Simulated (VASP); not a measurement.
ZnCu$_{2}$SnSe$_{4}$ (relaxed from the kesterite structure, space group I-4): computed properties

Calculation: PBEsol GGA, VASP's PBE PAW potentials (set 64) (plane waves; VASP).

| Item | Value |
|---|---|
| space group | I-4 (82) |
| cell | a = b = 5.662 Å, c = 11.300 Å, α = β = γ = 90.00° |
| volume per atom | 22.64 Å³/atom |
| band gap (over mesh and band path) | 0.02 eV |
| smallest direct gap (over mesh and band path) | 0.03 eV |
| band-edge character | indirect, N-Γ at 0.89 to Γ |
| density | 5.75 g/cm³ |

Space group I-4 (No. 82); a = b = 5.6622 Å, c = 11.2999 Å, α = β = γ = 90.00°

```json
[
 {"atom": "Cu", "site": "2a", "symmetry": "-4..", "x": "0.0000", "y": "0.0000", "z": "0.0000"},
 {"atom": "Cu", "site": "2c", "symmetry": "-4..", "x": "0.0000", "y": "0.5000", "z": "0.2500"},
 {"atom": "Zn", "site": "2d", "symmetry": "-4..", "x": "0.5000", "y": "0.0000", "z": "0.2500"},
 {"atom": "Sn", "site": "2b", "symmetry": "-4..", "x": "0.0000", "y": "0.0000", "z": "0.5000"},
 {"atom": "Se", "site": "8g", "symmetry": "1", "x": "0.2607", "y": "0.2703", "z": "0.3693"}
]
```
(The calculation used a cell of 8 atoms; values per cell refer to that cell.)

Measured: c 11.360 Å (computed value off by -0.5 %), as given by Sergiy Zamulko et al., physica status solidi (a) (2018), arXiv:1806.03524. The calculation is for a static lattice, while the measured c holds thermal and zero-point effects, which are part of the difference. Unless said otherwise, spin-orbit coupling is left out, though it shifts the bands of the heavy elements here.

The structure was generated: ZnCu2SnSe4 was put into the kesterite type (I-4), a phase also known from measurement. It was relaxed first. Symmetry was kept, so distortions that lower it aren't found.
